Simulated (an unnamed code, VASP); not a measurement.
# Y2S3 (P2_1/m): VASP beside the unnamed code, part 2 of 2

Aim: how closely do two programs agree when they are given the same cell, functional and k mesh? The structure shown is the start of the unnamed-code relaxation below; VASP solves that cell, so the two are compared at the walk's first step.

VASP 6.6.1 and the unnamed code.

So far: Set-up; the unnamed code: relaxation, LDA.

## 3. VASP: single point, LDA, start cell

Level of this step: LDA; plane waves and PAW (Y_sv, S) (VASP).

The same cell, functional (in two slightly different forms), mesh and smearing now go to VASP, with its own data sets.

Lines of VASP's logs that name or quote its potential files are left out.

File INCAR:

```
SYSTEM = Y2S3
PREC = Accurate
ENCUT = 400
EDIFF = 1E-06
NELM = 120
ISMEAR = -1
SIGMA = 0.01
LREAL = .FALSE.
ALGO = Normal
GGA = PW92
NBANDS = 144
LASPH = .TRUE.
LORBIT = 11
LWAVE = .FALSE.
LCHARG = .FALSE.
ISIF = 2
GGA_COMPAT = .FALSE.
EFERMI = MIDGAP
KPAR = 4
```

File POSCAR:

```
Y2S3
1.0
   10.2051800000      0.0000000000      0.0000000000
    0.0000000000      4.0335510000      0.0000000000
   -2.6559300000      0.0000000000     17.4297400000
Y S
12 18
Direct
    0.1888263772      0.7500000000      0.0204964618
    0.8111736228      0.2500000000      0.9795035382
    0.1243013937      0.7500000000      0.4301971802
    0.8756986063      0.2500000000      0.5698028198
    0.8297248005      0.7500000000      0.7813104785
    0.1702751996      0.2500000000      0.2186895215
    0.1873435213      0.7500000000      0.7205492451
    0.8126564787      0.2500000000      0.2794507549
    0.4866120448      0.7500000000      0.3988083299
    0.5133879552      0.2500000000      0.6011916701
    0.5489094938      0.7500000000      0.1146727088
    0.4510905063      0.2500000000      0.8853272912
    0.0516271083      0.7500000000      0.5752545936
    0.9483728917      0.2500000000      0.4247454064
    0.2692780810      0.7500000000      0.8730084327
    0.7307219190      0.2500000000      0.1269915673
    0.6156350778      0.7500000000      0.9669900125
    0.3843649222      0.2500000000      0.0330099875
    0.6384346798      0.7500000000      0.2822295112
    0.3615653202      0.2500000000      0.7177704888
    0.0071876989      0.7500000000      0.2680498963
    0.9928123011      0.2500000000      0.7319501037
    0.7105641433      0.7500000000      0.6309642886
    0.2894358568      0.2500000000      0.3690357114
    0.9507747695      0.7500000000      0.9242798803
    0.0492252305      0.2500000000      0.0757201197
    0.3188801229      0.7500000000      0.1821198423
    0.6811198771      0.2500000000      0.8178801577
    0.3679432207      0.7500000000      0.5314499241
    0.6320567793      0.2500000000      0.4685500759
```

File KPOINTS:

```
Automatic mesh
0
Gamma
3 7 2
0 0 0
```

The projector-augmented-wave data sets are Y_sv and S (LDA family, release 64).

Run with:

```console
mpirun -np 4 vasp_std
```

Numbers of over 12 decimals in the logs are rounded to 6 here.

What it wrote:

```text
[banner, memory and clock lines left out]
running    4 mpi-ranks, on    1 nodes
 distrk:  each k-point on    1 cores,    4 groups
 distr:  one band on    1 cores,    1 groups

 POSCAR found type information on POSCAR Y S
 POSCAR found :  2 types and      30 ions
|                                                                             |
|               ----> ADVICE to this user running VASP <----                  |
|                                                                             |
|     You have a (more or less) 'large supercell' and for larger cells it     |
|     might be more efficient to use real-space projection operators.         |
|     Therefore, try LREAL= Auto in the INCAR file.                           |
|     Mind: For very accurate calculation, you might also keep the            |
|     reciprocal projection scheme (i.e. LREAL=.FALSE.).                      |
|                                                                             |

|                                                                             |
|               ----> ADVICE to this user running VASP <----                  |
|                                                                             |
|     You enforced a specific xc type in the INCAR file but a different       |
|     [... a line on the potential file left out ...]
|     I HOPE YOU KNOW WHAT YOU ARE DOING!                                     |
|                                                                             |

 LDA part: xc-table for (Slater(with rela. corr.)+PW92), standard interpolation
 POSCAR, INCAR and KPOINTS ok, starting setup
 FFT: planning ... GRIDC
 FFT: planning ... GRID_SOFT
 FFT: planning ... GRID
 WAVECAR not read
 entering main loop
       N       E                     dE             d eps       ncg     rms          rms(c)
DAV:   1     0.151440158933E+04    0.15144E+04   -0.97015E+04  4608   0.128E+03
DAV:   2    -0.707138235345E+02   -0.15851E+04   -0.15111E+04  5432   0.342E+02
DAV:   3    -0.235973257971E+03   -0.16526E+03   -0.16376E+03  6000   0.868E+01
DAV:   4    -0.249912130049E+03   -0.13939E+02   -0.13913E+02  7656   0.227E+01
DAV:   5    -0.250841546622E+03   -0.92942E+00   -0.92915E+00  6960   0.503E+00    0.933E+01
DAV:   6    -0.232918575911E+03    0.17923E+02   -0.50602E+01  5176   0.129E+01    0.746E+01
DAV:   7    -0.233977703232E+03   -0.10591E+01   -0.43491E+01  6368   0.113E+01    0.141E+01
DAV:   8    -0.231964133971E+03    0.20136E+01   -0.24409E+01  4888   0.837E+00    0.514E+00
DAV:   9    -0.231874608157E+03    0.89526E-01   -0.17146E+00  5560   0.258E+00    0.217E+00
DAV:  10    -0.231878614829E+03   -0.40067E-02   -0.94616E-02  6488   0.664E-01    0.155E+00
DAV:  11    -0.231873087503E+03    0.55273E-02   -0.43307E-02  5632   0.418E-01    0.409E-01
DAV:  12    -0.231873267477E+03   -0.17997E-03   -0.34389E-03  6504   0.128E-01    0.109E-01
DAV:  13    -0.231873248713E+03    0.18765E-04   -0.24200E-04  6688   0.296E-02    0.774E-02
DAV:  14    -0.231873249563E+03   -0.85024E-06   -0.69171E-05  5544   0.178E-02    0.226E-02
DAV:  15    -0.231873249972E+03   -0.40929E-06   -0.11016E-05  6536   0.682E-03    0.673E-03
DAV:  16    -0.231873250066E+03   -0.93565E-07   -0.10385E-06  3288   0.253E-03
   1 F= -.23187325E+03 E0= -.23187325E+03  d E =0.000000E+00
```

From OUTCAR (step 3):

```text
ion  position               nearest neighbor table
   1  0.189  0.750  0.020-  26 2.73  26 2.73  25 2.75  18 2.82  18 2.82  15 2.84  27 2.96  11 3.80
                             6 4.06   6 4.06   2 4.31   2 4.31  12 4.34  12 4.34
   2  0.811  0.250  0.980-  25 2.73  25 2.73  26 2.75  17 2.82  17 2.82  16 2.84  28 2.96  12 3.80
                             5 4.06   5 4.06   1 4.31   1 4.31  11 4.34  11 4.34
   3  0.124  0.750  0.430-  14 2.69  14 2.69  13 2.77  29 2.83  21 2.93  24 2.94  24 2.94   9 3.82
                             4 4.29   4 4.29   8 4.32   8 4.32   6 4.33   6 4.33
   4  0.876  0.250  0.570-  13 2.69  13 2.69  14 2.77  30 2.83  22 2.93  23 2.94  23 2.94  10 3.82
                             3 4.29   3 4.29   7 4.32   7 4.32   5 4.33   5 4.33
   5  0.830  0.750  0.781-  25 2.63  28 2.66  28 2.66  23 2.74  22 2.83  22 2.83   7 3.96   2 4.06
                             2 4.06   4 4.33   4 4.33
   6  0.170  0.250  0.219-  26 2.63  27 2.66  27 2.66  24 2.74  21 2.83  21 2.83   8 3.96   1 4.06
                             1 4.06   3 4.33   3 4.33
   7  0.187  0.750  0.721-  15 2.69  20 2.69  20 2.69  13 2.72  22 2.86  22 2.86   5 3.96  12 4.17
                            12 4.17   4 4.32   4 4.32
   8  0.813  0.250  0.279-  16 2.69  19 2.69  19 2.69  14 2.72  21 2.86  21 2.86   6 3.96  11 4.17
                            11 4.17   3 4.32   3 4.32
   9  0.487  0.750  0.399-  30 2.69  30 2.69  19 2.75  29 2.79  24 2.84  24 2.84   3 3.82  10 4.07
                            10 4.07
  10  0.513  0.250  0.601-  29 2.69  29 2.69  20 2.75  30 2.79  23 2.84  23 2.84   4 3.82   9 4.07
                             9 4.07
  11  0.549  0.750  0.115-  16 2.73  16 2.73  27 2.79  17 2.79  18 2.87  18 2.87  19 2.96   1 3.80
                             8 4.17   8 4.17   2 4.34   2 4.34
  12  0.451  0.250  0.885-  15 2.73  15 2.73  28 2.79  18 2.79  17 2.87  17 2.87  20 2.96   2 3.80
                             7 4.17   7 4.17   1 4.34   1 4.34
  13  0.052  0.750  0.575-   4 2.69   4 2.69   7 2.72   3 2.77
  14  0.948  0.250  0.425-   3 2.69   3 2.69   8 2.72   4 2.77
  15  0.269  0.750  0.873-   7 2.69  12 2.73  12 2.73   1 2.84
  16  0.731  0.250  0.127-   8 2.69  11 2.73  11 2.73   2 2.84
  17  0.616  0.750  0.967-  11 2.79   2 2.82   2 2.82  12 2.87  12 2.87
  18  0.384  0.250  0.033-  12 2.79   1 2.82   1 2.82  11 2.87  11 2.87
  19  0.638  0.750  0.282-   8 2.69   8 2.69   9 2.75  11 2.96
  20  0.362  0.250  0.718-   7 2.69   7 2.69  10 2.75  12 2.96
  21  0.007  0.750  0.268-   6 2.83   6 2.83   8 2.86   8 2.86   3 2.93
  22  0.993  0.250  0.732-   5 2.83   5 2.83   7 2.86   7 2.86   4 2.93
  23  0.711  0.750  0.631-   5 2.74  10 2.84  10 2.84   4 2.94   4 2.94
  24  0.289  0.250  0.369-   6 2.74   9 2.84   9 2.84   3 2.94   3 2.94
  25  0.951  0.750  0.924-   5 2.63   2 2.73   2 2.73   1 2.75
  26  0.049  0.250  0.076-   6 2.63   1 2.73   1 2.73   2 2.75
  27  0.319  0.750  0.182-   6 2.66   6 2.66  11 2.79   1 2.96
  28  0.681  0.250  0.818-   5 2.66   5 2.66  12 2.79   2 2.96
  29  0.368  0.750  0.531-  10 2.69  10 2.69   9 2.79   3 2.83
  30  0.632  0.250  0.469-   9 2.69   9 2.69  10 2.79   4 2.83

  LATTYP: Found a simple monoclinic cell.
 ALAT       =    10.2051800000
 B/A-ratio  =     0.3952454538
 C/A-ratio  =     1.7276454763
 COS(beta)  =    -0.1506403541

 Subroutine GETGRP returns: Found  4 space group operations
 (whereof  2 operations were pure point group operations)

The static configuration has the point symmetry S_2 .
 The point group associated with its full space group is C_2h.

 Found     16 irreducible k-points:

   k-points           NKPTS =     16   k-points in BZ     NKDIM =     16   number of bands    NBANDS=    144

   dimension x,y,z NGX =    70 NGY =   28 NGZ =  120
   dimension x,y,z NGXF=   140 NGYF=   56 NGZF=  240

   ENCUT  =  400.0 eV  29.40 Ry    5.42 a.u.  16.64  6.58 28.75*2*pi/ulx,y,z

   NELECT =     240.0000    total number of electrons

 k-points in reciprocal lattice and weights: Automatic mesh
   0.00000000  0.00000000  0.00000000       0.024
   0.33333333  0.00000000 -0.00000000       0.048
   0.00000000  0.14285714  0.00000000       0.048
   0.33333333  0.14285714 -0.00000000       0.095
   0.00000000  0.28571429  0.00000000       0.048
   0.33333333  0.28571429 -0.00000000       0.095
   0.00000000  0.42857143  0.00000000       0.048
   0.33333333  0.42857143 -0.00000000       0.095
   0.00000000  0.00000000  0.50000000       0.024
[...]
0.00000000  0.42857143  0.50000000       0.048
   0.33333333  0.42857143  0.50000000       0.095

 average (electrostatic) potential at core
       1 -36.6198       2 -36.6198       3 -36.9898       4 -36.9898       5 -36.6476
       6 -36.6476       7 -36.9179       8 -36.9179       9 -37.1068      10 -37.1068
      11 -36.7155      12 -36.7155      13 -87.5381      14 -87.5381      15 -87.3738
      16 -87.3738      17 -87.4523      18 -87.4523      19 -87.5622      20 -87.5622
      21 -87.7848      22 -87.7848      23 -87.8683      24 -87.8683      25 -87.3185
      26 -87.3185      27 -87.4065      28 -87.4065      29 -87.5953      30 -87.5953

 E-fermi :   3.7405

 k-point     1 :       0.0000    0.0000    0.0000
  band No.  band energies     occupation
    ...
    116       2.5679      2.00000
    117       2.5715      2.00000
    118       2.6212      2.00000
    119       2.8661      2.00000
    120       3.0675      2.00000
    121       4.4136      0.00000
    122       4.6453      0.00000
    123       4.7731      0.00000
    124       4.9019      0.00000
    125       5.1931      0.00000
    ...

 k-point     2 :       0.3333    0.0000   -0.0000
  band No.  band energies     occupation
    ...
    116       2.4981      2.00000
    117       2.5598      2.00000
    118       2.5762      2.00000
    119       2.6689      2.00000
    120       2.9664      2.00000
    121       4.5745      0.00000
    122       4.6695      0.00000
    123       4.8682      0.00000
    124       5.1587      0.00000
    125       5.2363      0.00000
    ...

 k-point     3 :       0.0000    0.1429    0.0000
  band No.  band energies     occupation
    ...
    116       2.5402      2.00000
    117       2.5606      2.00000
    118       2.5730      2.00000
    119       2.7091      2.00000
    120       2.9144      2.00000
    121       4.8176      0.00000
    122       5.0644      0.00000
    123       5.0819      0.00000
    124       5.2246      0.00000
    125       5.4509      0.00000
    ...

  Total      -21.2132438    -20.5614565    -20.3777459      0.0000000      0.0000000     -0.0020611
  in kB      -47.3716525    -45.9161354    -45.5058881      0.0000000      0.0000000     -0.0046027
  external PRESSURE =     -46.2645586 kB  Pullay stress =       0.0000000 kB

  energy-cutoff  :      400.00
  volume of cell :      717.46
      direct lattice vectors                 reciprocal lattice vectors
    10.205180000  0.000000000  0.000000000     0.097989452  0.000000000  0.014931555
     0.000000000  4.033551000  0.000000000     0.000000000  0.247920505  0.000000000
    -2.655930000  0.000000000 17.429740000     0.000000000  0.000000000  0.057373202

 POSITION                                       TOTAL-FORCE (eV/Angst)
 -----------------------------------------------------------------------------------
      1.87257      3.02516      0.35725        -0.005523      0.000000      0.030985
      5.67668      1.00839     17.07249         0.005523     -0.000000     -0.030985
      0.12594      3.02516      7.49822        -0.035589     -0.000000     -0.016151
      7.42331      1.00839      9.93152         0.035589     -0.000000      0.016151
      6.39239      3.02516     13.61804        -0.019991     -0.000000      0.032735
      1.15687      1.00839      3.81170         0.019991      0.000000     -0.032735
     -0.00185      3.02516     12.55899         0.013749      0.000000      0.034082
      7.55110      1.00839      4.87075        -0.013749     -0.000000     -0.034082
      3.90676      3.02516      6.95113        -0.032459     -0.000000      0.124220
      3.64249      1.00839     10.47861         0.032459     -0.000000     -0.124220
      5.29716      3.02516      1.99872         0.008761     -0.000000     -0.040010
      2.25209      1.00839     15.43102        -0.008761     -0.000000      0.040010
     -1.00097      3.02516     10.02654        -0.094691     -0.000000     -0.029023
      8.55022      1.00839      7.40320         0.094691     -0.000000      0.029023
      0.42938      3.02516     15.21631         0.107939     -0.000000      0.018406
      7.11987      1.00839      2.21343        -0.107939     -0.000000     -0.018406
      3.71441      3.02516     16.85438        -0.031272      0.000000      0.034264
      3.83484      1.00839      0.57536         0.031272     -0.000000     -0.034264
      5.76576      3.02516      4.91919         0.102051      0.000000     -0.057466
      1.78349      1.00839     12.51055        -0.102051     -0.000000      0.057466
     -0.63857      3.02516      4.67204         0.027150      0.000000      0.082833
      8.18782      1.00839     12.75770        -0.027150     -0.000000     -0.082833
      5.57564      3.02516     10.99754         0.016543     -0.000000     -0.046696
      1.97361      1.00839      6.43220        -0.016543     -0.000000      0.046696
      7.24800      3.02516     16.10996        -0.077338     -0.000000      0.067946
      0.30125      1.00839      1.31978         0.077338      0.000000     -0.067946
      2.77053      3.02516      3.17430        -0.083971     -0.000000     -0.120655
      4.77872      1.00839     14.25544         0.083971     -0.000000      0.120655
      2.34343      3.02516      9.26303         0.112868     -0.000000     -0.057000
      5.20582      1.00839      8.16671        -0.112868     -0.000000      0.057000
 -----------------------------------------------------------------------------------
    total drift:                               -0.000002      0.000000      0.000000

  FREE ENERGIE OF THE ION-ELECTRON SYSTEM (eV)
  ---------------------------------------------------
  free  energy   TOTEN  =      -231.8732500657 eV

  energy  without entropy=     -231.8732500657  energy(sigma->0) =     -231.87325007

 total charge
# of ion       s       p       d       f       tot
--------------------------------------------------
    1        2.170   6.350   0.917   0.063   9.500
    2        2.170   6.350   0.917   0.063   9.500
    3        2.170   6.337   0.902   0.061   9.470
    4        2.170   6.337   0.902   0.061   9.470
    5        2.191   6.412   0.932   0.071   9.606
    6        2.191   6.412   0.932   0.071   9.606
    7        2.185   6.377   0.889   0.065   9.517
    8        2.185   6.377   0.889   0.065   9.517
    9        2.180   6.358   0.883   0.062   9.482
   10        2.180   6.358   0.883   0.062   9.482
   11        2.171   6.345   0.900   0.062   9.477
   12        2.171   6.345   0.900   0.062   9.477
   13        1.324   2.462   0.000   0.000   3.786
   14        1.324   2.462   0.000   0.000   3.786
   15        1.324   2.446   0.000   0.000   3.770
   16        1.324   2.446   0.000   0.000   3.770
   17        1.320   2.442   0.000   0.000   3.763
   18        1.320   2.442   0.000   0.000   3.763
   19        1.322   2.445   0.000   0.000   3.767
   20        1.322   2.445   0.000   0.000   3.767
   21        1.318   2.431   0.000   0.000   3.750
   22        1.318   2.431   0.000   0.000   3.750
   23        1.319   2.441   0.000   0.000   3.759
   24        1.319   2.441   0.000   0.000   3.759
   25        1.324   2.462   0.000   0.000   3.787
   26        1.324   2.462   0.000   0.000   3.787
   27        1.326   2.443   0.000   0.000   3.769
   28        1.326   2.443   0.000   0.000   3.769
   29        1.325   2.444   0.000   0.000   3.768
   30        1.325   2.444   0.000   0.000   3.768
--------------------------------------------------
tot         49.939 120.388  10.846   0.768 181.941

[... 3 further parts left out ...]
```

The run ends at a pressure of -4.63 GPa, with forces up to 0.15 eV/Å.

## 4. Comparison

Known differences besides the potentials themselves: the cutoff is 420 eV in the unnamed code and 400 eV in VASP; VASP's log shows a relativistic correction to its local exchange, the unnamed code's none. Total energies have different zeros and are not compared.

Forces on 8 of the 30 atoms, those with the largest forces and the largest differences (eV/Å; atoms numbered as in POSCAR):

```
atom        unnamed x, y, z           VASP x, y, z
  Y4    0.038, 0.000, 0.014    0.036, 0.000, 0.016
  Y9   -0.029, 0.000, 0.125   -0.032, 0.000, 0.124
 Y10   0.029, 0.000, -0.125   0.032, 0.000, -0.124
 S19   0.103, 0.000, -0.056   0.102, 0.000, -0.057
 S27  -0.085, 0.000, -0.120  -0.084, 0.000, -0.121
 S28    0.085, 0.000, 0.120    0.084, 0.000, 0.121
 S29   0.115, 0.000, -0.057   0.113, 0.000, -0.057
 S30   -0.115, 0.000, 0.057   -0.113, 0.000, 0.057
```

The forces differ by 1.3 meV/Å r.m.s., which is 2.5 % of the r.m.s. force of 0.052 eV/Å (both taken over all components).

## 5. Outcome

| Item | Value |
| --- | --- |
| r.m.s. force difference (single point, LDA, start cell) | 1.3 meV/Å |

What this shows: The r.m.s. force difference is 1.3 meV/Å (single point, LDA, start cell), within the 12 meV/Å picked in this series as the mark of a large difference. How closely two codes agree says nothing of how well the functional describes the real material.

[Lines on the potential files, build, host, timing and source positions are cut from VASP's logs without a mark.]

[Logs are printed without paths, hosts, clocks, repeated set-up lines and the standing remarks that a program may print on its own settings, such as how far it seeks lower states.]

[Hosts, paths, dates, database ids (printed as entryN), source tags and the programs' standing remarks are cut or masked in the printed files.]

[VASP runs that did not converge can be left out without a line of their own.]
